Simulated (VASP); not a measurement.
# GaN (P6_3mc) in VASP: relaxation of the atoms with PBE

Aim: the relaxation of the atoms of GaN with PBE.

Program: VASP 6.6.1. These are calculated values, not measurements. Logs are shortened: lines on timing, memory, paths and dates and some standing lists are left out, and cuts for length are marked.

### Step 1. The cell of the first run

The structure is hexagonal, space group P6_3mc (No. 186). Conventional cell: a = 3.219 Å, b = 3.219 Å, c = 5.244 Å, α = 90.00°, β = 90.00°, γ = 120.00°. Ga (site symmetry 3m) has 4 N at 1.97 to 1.98 Å within 2.6 Å. N (site symmetry 3m) has 4 Ga at 1.97 to 1.98 Å within 2.6 Å.

### Step 2. Relaxation of the atoms, PBE

The input, INCAR:

```
PREC = Accurate
ENCUT = 520
EDIFF = 1E-6
ISMEAR = 0
SIGMA = 0.01
LREAL = Auto
LASPH = T
NELM = 60
ALGO = Normal
ISIF = 2
LWAVE = F
LCHARG = F
GGA = PE
IBRION = 2
NSW = 100
EDIFFG = -0.03
ISYM = 0
```

The input, KPOINTS:

```
Automatic mesh
0
Gamma
  1 1 2
  0.25 0.25 0.25
```

The input, POSCAR:

```
GaN
1.0
    6.4372426900      0.0000000000      0.0000000000
   -3.2186213500      5.5748157000      0.0000000000
    0.0000000000      0.0000000000      5.2435339950
Ga N
8 8
Direct
    0.3333333350      0.1666666650      0.4991368700
    0.1666666650      0.3333333350      0.9991368700
    0.3333333350      0.6666666650      0.4991368700
    0.1666666650      0.8333333350      0.9991368700
    0.8333333350      0.1666666650      0.4991368700
    0.6666666650      0.3333333350      0.9991368700
    0.8333333350      0.6666666650      0.4991368700
    0.6666666650      0.8333333350      0.9991368700
    0.3333333350      0.1666666650      0.8758631300
    0.1666666650      0.3333333350      0.3758631300
    0.3333333350      0.6666666650      0.8758631300
    0.1666666650      0.8333333350      0.3758631300
    0.8333333350      0.1666666650      0.8758631300
    0.6666666650      0.3333333350      0.3758631300
    0.8333333350      0.6666666650      0.8758631300
    0.6666666650      0.8333333350      0.3758631300
```

Potentials or basis: VASP PAW PBE potentials, release 64 (Ga_d, N).

The run is started by

```bash
$ cat potpaw_PBE.64/Ga_d/POTCAR potpaw_PBE.64/N/POTCAR > POTCAR
$ mpirun -np 1 vasp_std > vasp.out
```

OUTCAR:

```text
PREC = Accurate
   ENCUT = 520
   EDIFF = 1E-6
   ISMEAR = 0
   LREAL = Auto
   LASPH = T
   NELM = 60
   ISIF = 2
   GGA = PE
   IBRION = 2
   NSW = 100
   EDIFFG = -0.03
   ISYM = 0

 ion  position               nearest neighbor table
   1  0.333  0.167  0.499-  14 1.97  12 1.97  10 1.97   9 1.98
   2  0.167  0.333  0.999-  13 1.97  11 1.97   9 1.97  10 1.98
   3  0.333  0.667  0.499-  16 1.97  10 1.97  12 1.97  11 1.98
   4  0.167  0.833  0.999-  15 1.97   9 1.97  11 1.97  12 1.98
   5  0.833  0.167  0.499-  10 1.97  16 1.97  14 1.97  13 1.98
   6  0.667  0.333  0.999-   9 1.97  15 1.97  13 1.97  14 1.98
[... 8 lines left out ...]
  15  0.833  0.667  0.876-   4 1.97   6 1.97   8 1.97   7 1.98
  16  0.667  0.833  0.376-   3 1.97   5 1.97   7 1.97   8 1.98

IMPORTANT INFORMATION: All symmetrisations will be switched off!
NOSYMM: (Re-)initialisation of all symmetry stuff for point group C_1.

----------------------------------------------------------------------------------------

                                     Primitive cell

  volume of cell :     188.1718

  direct lattice vectors                    reciprocal lattice vectors
     6.437242690  0.000000000  0.000000000     0.155346015  0.089689064  0.000000000
    -3.218621350  5.574815700  0.000000000     0.000000000  0.179378127  0.000000000
     0.000000000  0.000000000  5.243533995     0.000000000  0.000000000  0.190711074

  length of vectors
     6.437242690  6.437242693  5.243533995     0.179378127  0.179378127  0.190711074

  position of ions in fractional coordinates (direct lattice)
     0.333333335  0.166666665  0.499136870
     0.166666665  0.333333335  0.999136870
     0.333333335  0.666666665  0.499136870
     0.166666665  0.833333335  0.999136870
     0.833333335  0.166666665  0.499136870
     0.666666665  0.333333335  0.999136870
[... 8 lines left out ...]
     0.833333335  0.666666665  0.875863130
     0.666666665  0.833333335  0.375863130

  ion indices of the primitive-cell ions
   primitive index   ion index
                 1           1
                 2           2
                 3           3
                 4           4
                 5           5
                 6           6
[... 8 lines left out ...]
                15          15
                16          16

----------------------------------------------------------------------------------------

 KPOINTS: Automatic mesh

Automatic generation of k-mesh.
 Grid dimensions read from file:
 generate k-points for:    1    1    2

 Generating k-lattice:

  Cartesian coordinates                     Fractional coordinates (reciprocal lattice)
     0.155346015  0.089689064  0.000000000     1.000000000 -0.000000000  0.000000000
     0.000000000  0.179378127  0.000000000     0.000000000  1.000000000  0.000000000
     0.000000000  0.000000000  0.095355537     0.000000000  0.000000000  0.500000000

  Length of vectors
     0.179378127  0.179378127  0.095355537

  Shift w.r.t. Gamma in fractional coordinates (k-lattice)
     0.250000000  0.250000000  0.250000000

 Subroutine IBZKPT returns following result:
 ===========================================

 Found     12 irreducible k-points:

 Following reciprocal coordinates:
            Coordinates               Weight
  0.250000  0.250000  0.125000      2.000000
 -0.250000  0.500000  0.125000      2.000000
  0.500000  0.250000  0.125000      2.000000
 -0.250000 -0.250000  0.125000      2.000000
  0.250000  0.500000  0.125000      2.000000
  0.500000 -0.250000  0.125000      2.000000
  0.250000  0.250000 -0.375000      2.000000
[... 36 lines left out ...]
   EMIN   =  10.00;   EMAX   =-10.00  energy-range for DOS
   EFERMI =   0.00;   METHOD = LEGACY
   ISMEAR =     0;   SIGMA  =   0.01  broadening in eV -4-tet -1-fermi 0-gaus
   EFERMI_NEDOS =   21; number of points for ismear=-14 and -15
   IALGO  =     38    algorithm
   IMIX   =      4    mixing-type and parameters
     AMIX     =   0.40;   BMIX     =  1.00
     AMIX_MAG =   1.60;   BMIX_MAG =  1.00
  volume/ion in A,a.u.               =      11.76        79.37
  Fermi-wavevector in a.u.,A,eV,Ry     =   1.497422  2.829717 30.507965  2.242272
  Thomas-Fermi vector in A             =   2.609312
   LORBIT       =      0    0 simple, 1 ext, 2 COOP (PROOUT), +10 PAW based schemes
   GGA     = PE    functional components
   LHFCALC =     F    Hartree Fock is set to
   AEXX    =    0.0000 exact exchange contribution
   IVDW    =     0    specifies the selected vdW correction
   LEPSILON=     F    determine dielectric tensor
   LRPA    =     F    only Hartree local field effects (RPA)
 conjugate gradient relaxation of ions
 non-spin polarized calculation
 Gauss-broadening in eV      SIGMA  =   0.01
  energy-cutoff  :      520.00
  volume of cell :      188.17
 maximum number of plane-waves:      5074
   NGX = 23   NGY = 23   NGZ = 19

--------------------------------------- Ionic step        1  -------------------------------------------

 number of electron     143.9999825 magnetization

 Free energy of the ion-electron system (eV)
  ---------------------------------------------------
  ext. energy  EPLUGINS =         0.00000000
  ---------------------------------------------------
  free energy    TOTEN  =       -99.25541915 eV

  energy without entropy =      -99.25541915  energy(sigma->0) =      -99.25541915

------------------------ aborting loop because EDIFF is reached ----------------------------------------

  FORCE on cell =-STRESS in cart. coord.  units (eV):
  Direction    XX          YY          ZZ          XY          YZ          ZX
  --------------------------------------------------------------------------------------
  -------------------------------------------------------------------------------------
  Total       -2.1636928     -2.1632471      1.4419309     -0.0000453      0.0001153     -0.0000587
  in kB      -18.4226325    -18.4188381     12.2772340     -0.0003858      0.0009814     -0.0004997
  external PRESSURE =      -8.1880789 kB  Pullay stress =       0.0000000 kB

 VOLUME and BASIS-vectors are now :
 -----------------------------------------------------------------------------
  energy-cutoff  :      520.00
  volume of cell :      188.17
      direct lattice vectors                 reciprocal lattice vectors
     6.437242690  0.000000000  0.000000000     0.155346015  0.089689064  0.000000000
    -3.218621350  5.574815700  0.000000000     0.000000000  0.179378127  0.000000000
     0.000000000  0.000000000  5.243533995     0.000000000  0.000000000  0.190711074

 POSITION                                       TOTAL-FORCE (eV/Angst)
 -----------------------------------------------------------------------------------
      1.60931      0.92914      2.61724        -0.000010     -0.000077     -0.061313
     -0.00000      1.85827      5.23901         0.000023     -0.000030     -0.061275
      0.00000      3.71654      2.61724        -0.000093      0.000032     -0.061286
     -1.60931      4.64568      5.23901         0.000111     -0.000001     -0.061222
      4.82793      0.92914      2.61724         0.000013     -0.000018     -0.061342
      3.21862      1.85827      5.23901        -0.000033     -0.000092     -0.061346
[... 8 lines left out ...]
      3.21862      3.71654      4.59262        -0.000226     -0.000234      0.061685
      1.60931      4.64568      1.97085        -0.000228      0.000236      0.061085
 -----------------------------------------------------------------------------------
    total drift:                                0.000170      0.000347      0.009741

  FREE ENERGIE OF THE ION-ELECTRON SYSTEM (eV)
  ---------------------------------------------------
  free  energy   TOTEN  =       -99.2554191514 eV

  energy  without entropy=      -99.2554191514  energy(sigma->0) =      -99.25541915

--------------------------------------- Ionic step        2  -------------------------------------------

 number of electron     143.9999839 magnetization

 Free energy of the ion-electron system (eV)
  ---------------------------------------------------
  ext. energy  EPLUGINS =         0.00000000
  ---------------------------------------------------
  free energy    TOTEN  =       -99.25681318 eV

  energy without entropy =      -99.25681318  energy(sigma->0) =      -99.25681318

 E-fermi :   4.4684     XC(G=0): -11.5302

 val. band max:        4.4169588186   @ k =   0.5000  -0.2500   0.1250
 cond. band min:       8.9128444922   @ k =  -0.2500   0.5000   0.1250
 fundamental gap:      4.4958856736
 Fermi energy:         4.4684270974

 k-point     1 :       0.2500    0.2500    0.1250
  band No.  band energies     occupation
      1     -10.3796      2.00000
      2     -10.0947      2.00000
      3     -10.0947      2.00000
      4      -9.8712      2.00000
      5      -9.8576      2.00000
      6      -9.8174      2.00000
[... 1033 lines left out ...]
     83      12.2095      0.00000
     84      12.2095      0.00000
 [bands above 84 left out]

------------------------ aborting loop because EDIFF is reached ----------------------------------------

  FORCE on cell =-STRESS in cart. coord.  units (eV):
  Direction    XX          YY          ZZ          XY          YZ          ZX
  --------------------------------------------------------------------------------------
  -------------------------------------------------------------------------------------
  Total       -1.9061113     -1.9060028      1.0762817     -0.0001904      0.0001376      0.0001011
  in kB      -16.2294703    -16.2285471      9.1639358     -0.0016210      0.0011719      0.0008607
  external PRESSURE =      -7.7646939 kB  Pullay stress =       0.0000000 kB

 VOLUME and BASIS-vectors are now :
 -----------------------------------------------------------------------------
  energy-cutoff  :      520.00
  volume of cell :      188.17
      direct lattice vectors                 reciprocal lattice vectors
     6.437242690  0.000000000  0.000000000     0.155346015  0.089689064  0.000000000
    -3.218621350  5.574815700  0.000000000     0.000000000  0.179378127  0.000000000
     0.000000000  0.000000000  5.243533995     0.000000000  0.000000000  0.190711074

 POSITION                                       TOTAL-FORCE (eV/Angst)
 -----------------------------------------------------------------------------------
      1.60931      0.92913      2.61428         0.000051      0.000134      0.002568
      0.00000      1.85827      5.23605        -0.000043      0.000011      0.002466
     -0.00000      3.71655      2.61428         0.000138      0.000076      0.002575
     -1.60931      4.64568      5.23605        -0.000094     -0.000041      0.002460
      4.82793      0.92914      2.61428        -0.000069      0.000006      0.002630
      3.21862      1.85827      5.23605         0.000081      0.000031      0.002615
[... 8 lines left out ...]
      3.21861      3.71653      4.59559         0.000305      0.000315     -0.002925
      1.60930      4.64569      1.97380         0.000282     -0.000191     -0.002342
 -----------------------------------------------------------------------------------
    total drift:                                0.000004     -0.000032      0.022623

  FREE ENERGIE OF THE ION-ELECTRON SYSTEM (eV)
  ---------------------------------------------------
  free  energy   TOTEN  =       -99.2568131812 eV

  energy  without entropy=      -99.2568131812  energy(sigma->0) =      -99.25681318

 reached required accuracy - stopping structural energy minimisation
```

It took 6.5 min on 1 thread of Intel Xeon 6975P-C (Granite Rapids), shared host; peak memory 0.36 GiB.

What came out:

```yaml
Free_energy: -99.2568 eV
Energy_gained_by_relaxing: 0.1 meV/atom
Ionic_steps: 2
Pressure_after_relaxing: -0.8 GPa
Band_gap_on_the_k_mesh: 4.50 eV
```

Forces on the atoms (eV/Å):
```
Ga   0.000  0.000  0.003
Ga   0.000  0.000  0.002
Ga   0.000  0.000  0.003
Ga   0.000  0.000  0.002
Ga   0.000  0.000  0.003
Ga   0.000  0.000  0.003
Ga   0.000  0.000  0.003
Ga   0.000  0.000  0.003
N   -0.001  0.000 -0.003
N    0.000  0.000 -0.003
N    0.000  0.000 -0.002
N    0.000  0.000 -0.002
N    0.000  0.000 -0.003
N    0.000  0.000 -0.002
N    0.000  0.000 -0.003
N    0.000  0.000 -0.002
```

Stress tensor (GPa, compression positive):
```
-1.62  0.00  0.00
 0.00 -1.62  0.00
 0.00  0.00  0.92
```

Step by step:
| step | energy change (eV) | largest force (eV/Å) | pressure (GPa) |
| --- | --- | --- | --- |
| 1 | 0.0000 | 0.0617 | -0.82 |
| 2 | -0.0014 | 0.0030 | -0.78 |

Final structure:
```
CELL_PARAMETERS angstrom
6.43724 0.00000 0.00000
-3.21862 5.57482 0.00000
0.00000 0.00000 5.24353
ATOMIC_POSITIONS crystal
Ga 0.33333 0.16667 0.49857
Ga 0.16667 0.33333 0.99857
Ga 0.33333 0.66667 0.49857
Ga 0.16667 0.83333 0.99857
Ga 0.83333 0.16667 0.49857
Ga 0.66667 0.33333 0.99857
Ga 0.83333 0.66667 0.49857
Ga 0.66667 0.83333 0.99857
N 0.33334 0.16667 0.87643
N 0.16667 0.33333 0.37643
N 0.33334 0.66667 0.87643
N 0.16667 0.83333 0.37643
N 0.83333 0.16666 0.87643
N 0.66667 0.33333 0.37642
N 0.83333 0.66666 0.87643
N 0.66667 0.83334 0.37643
```

Caveat: the k points lie up to 1.13 Å⁻¹ apart; a shifted mesh leaves out Γ, where band edges can lie.
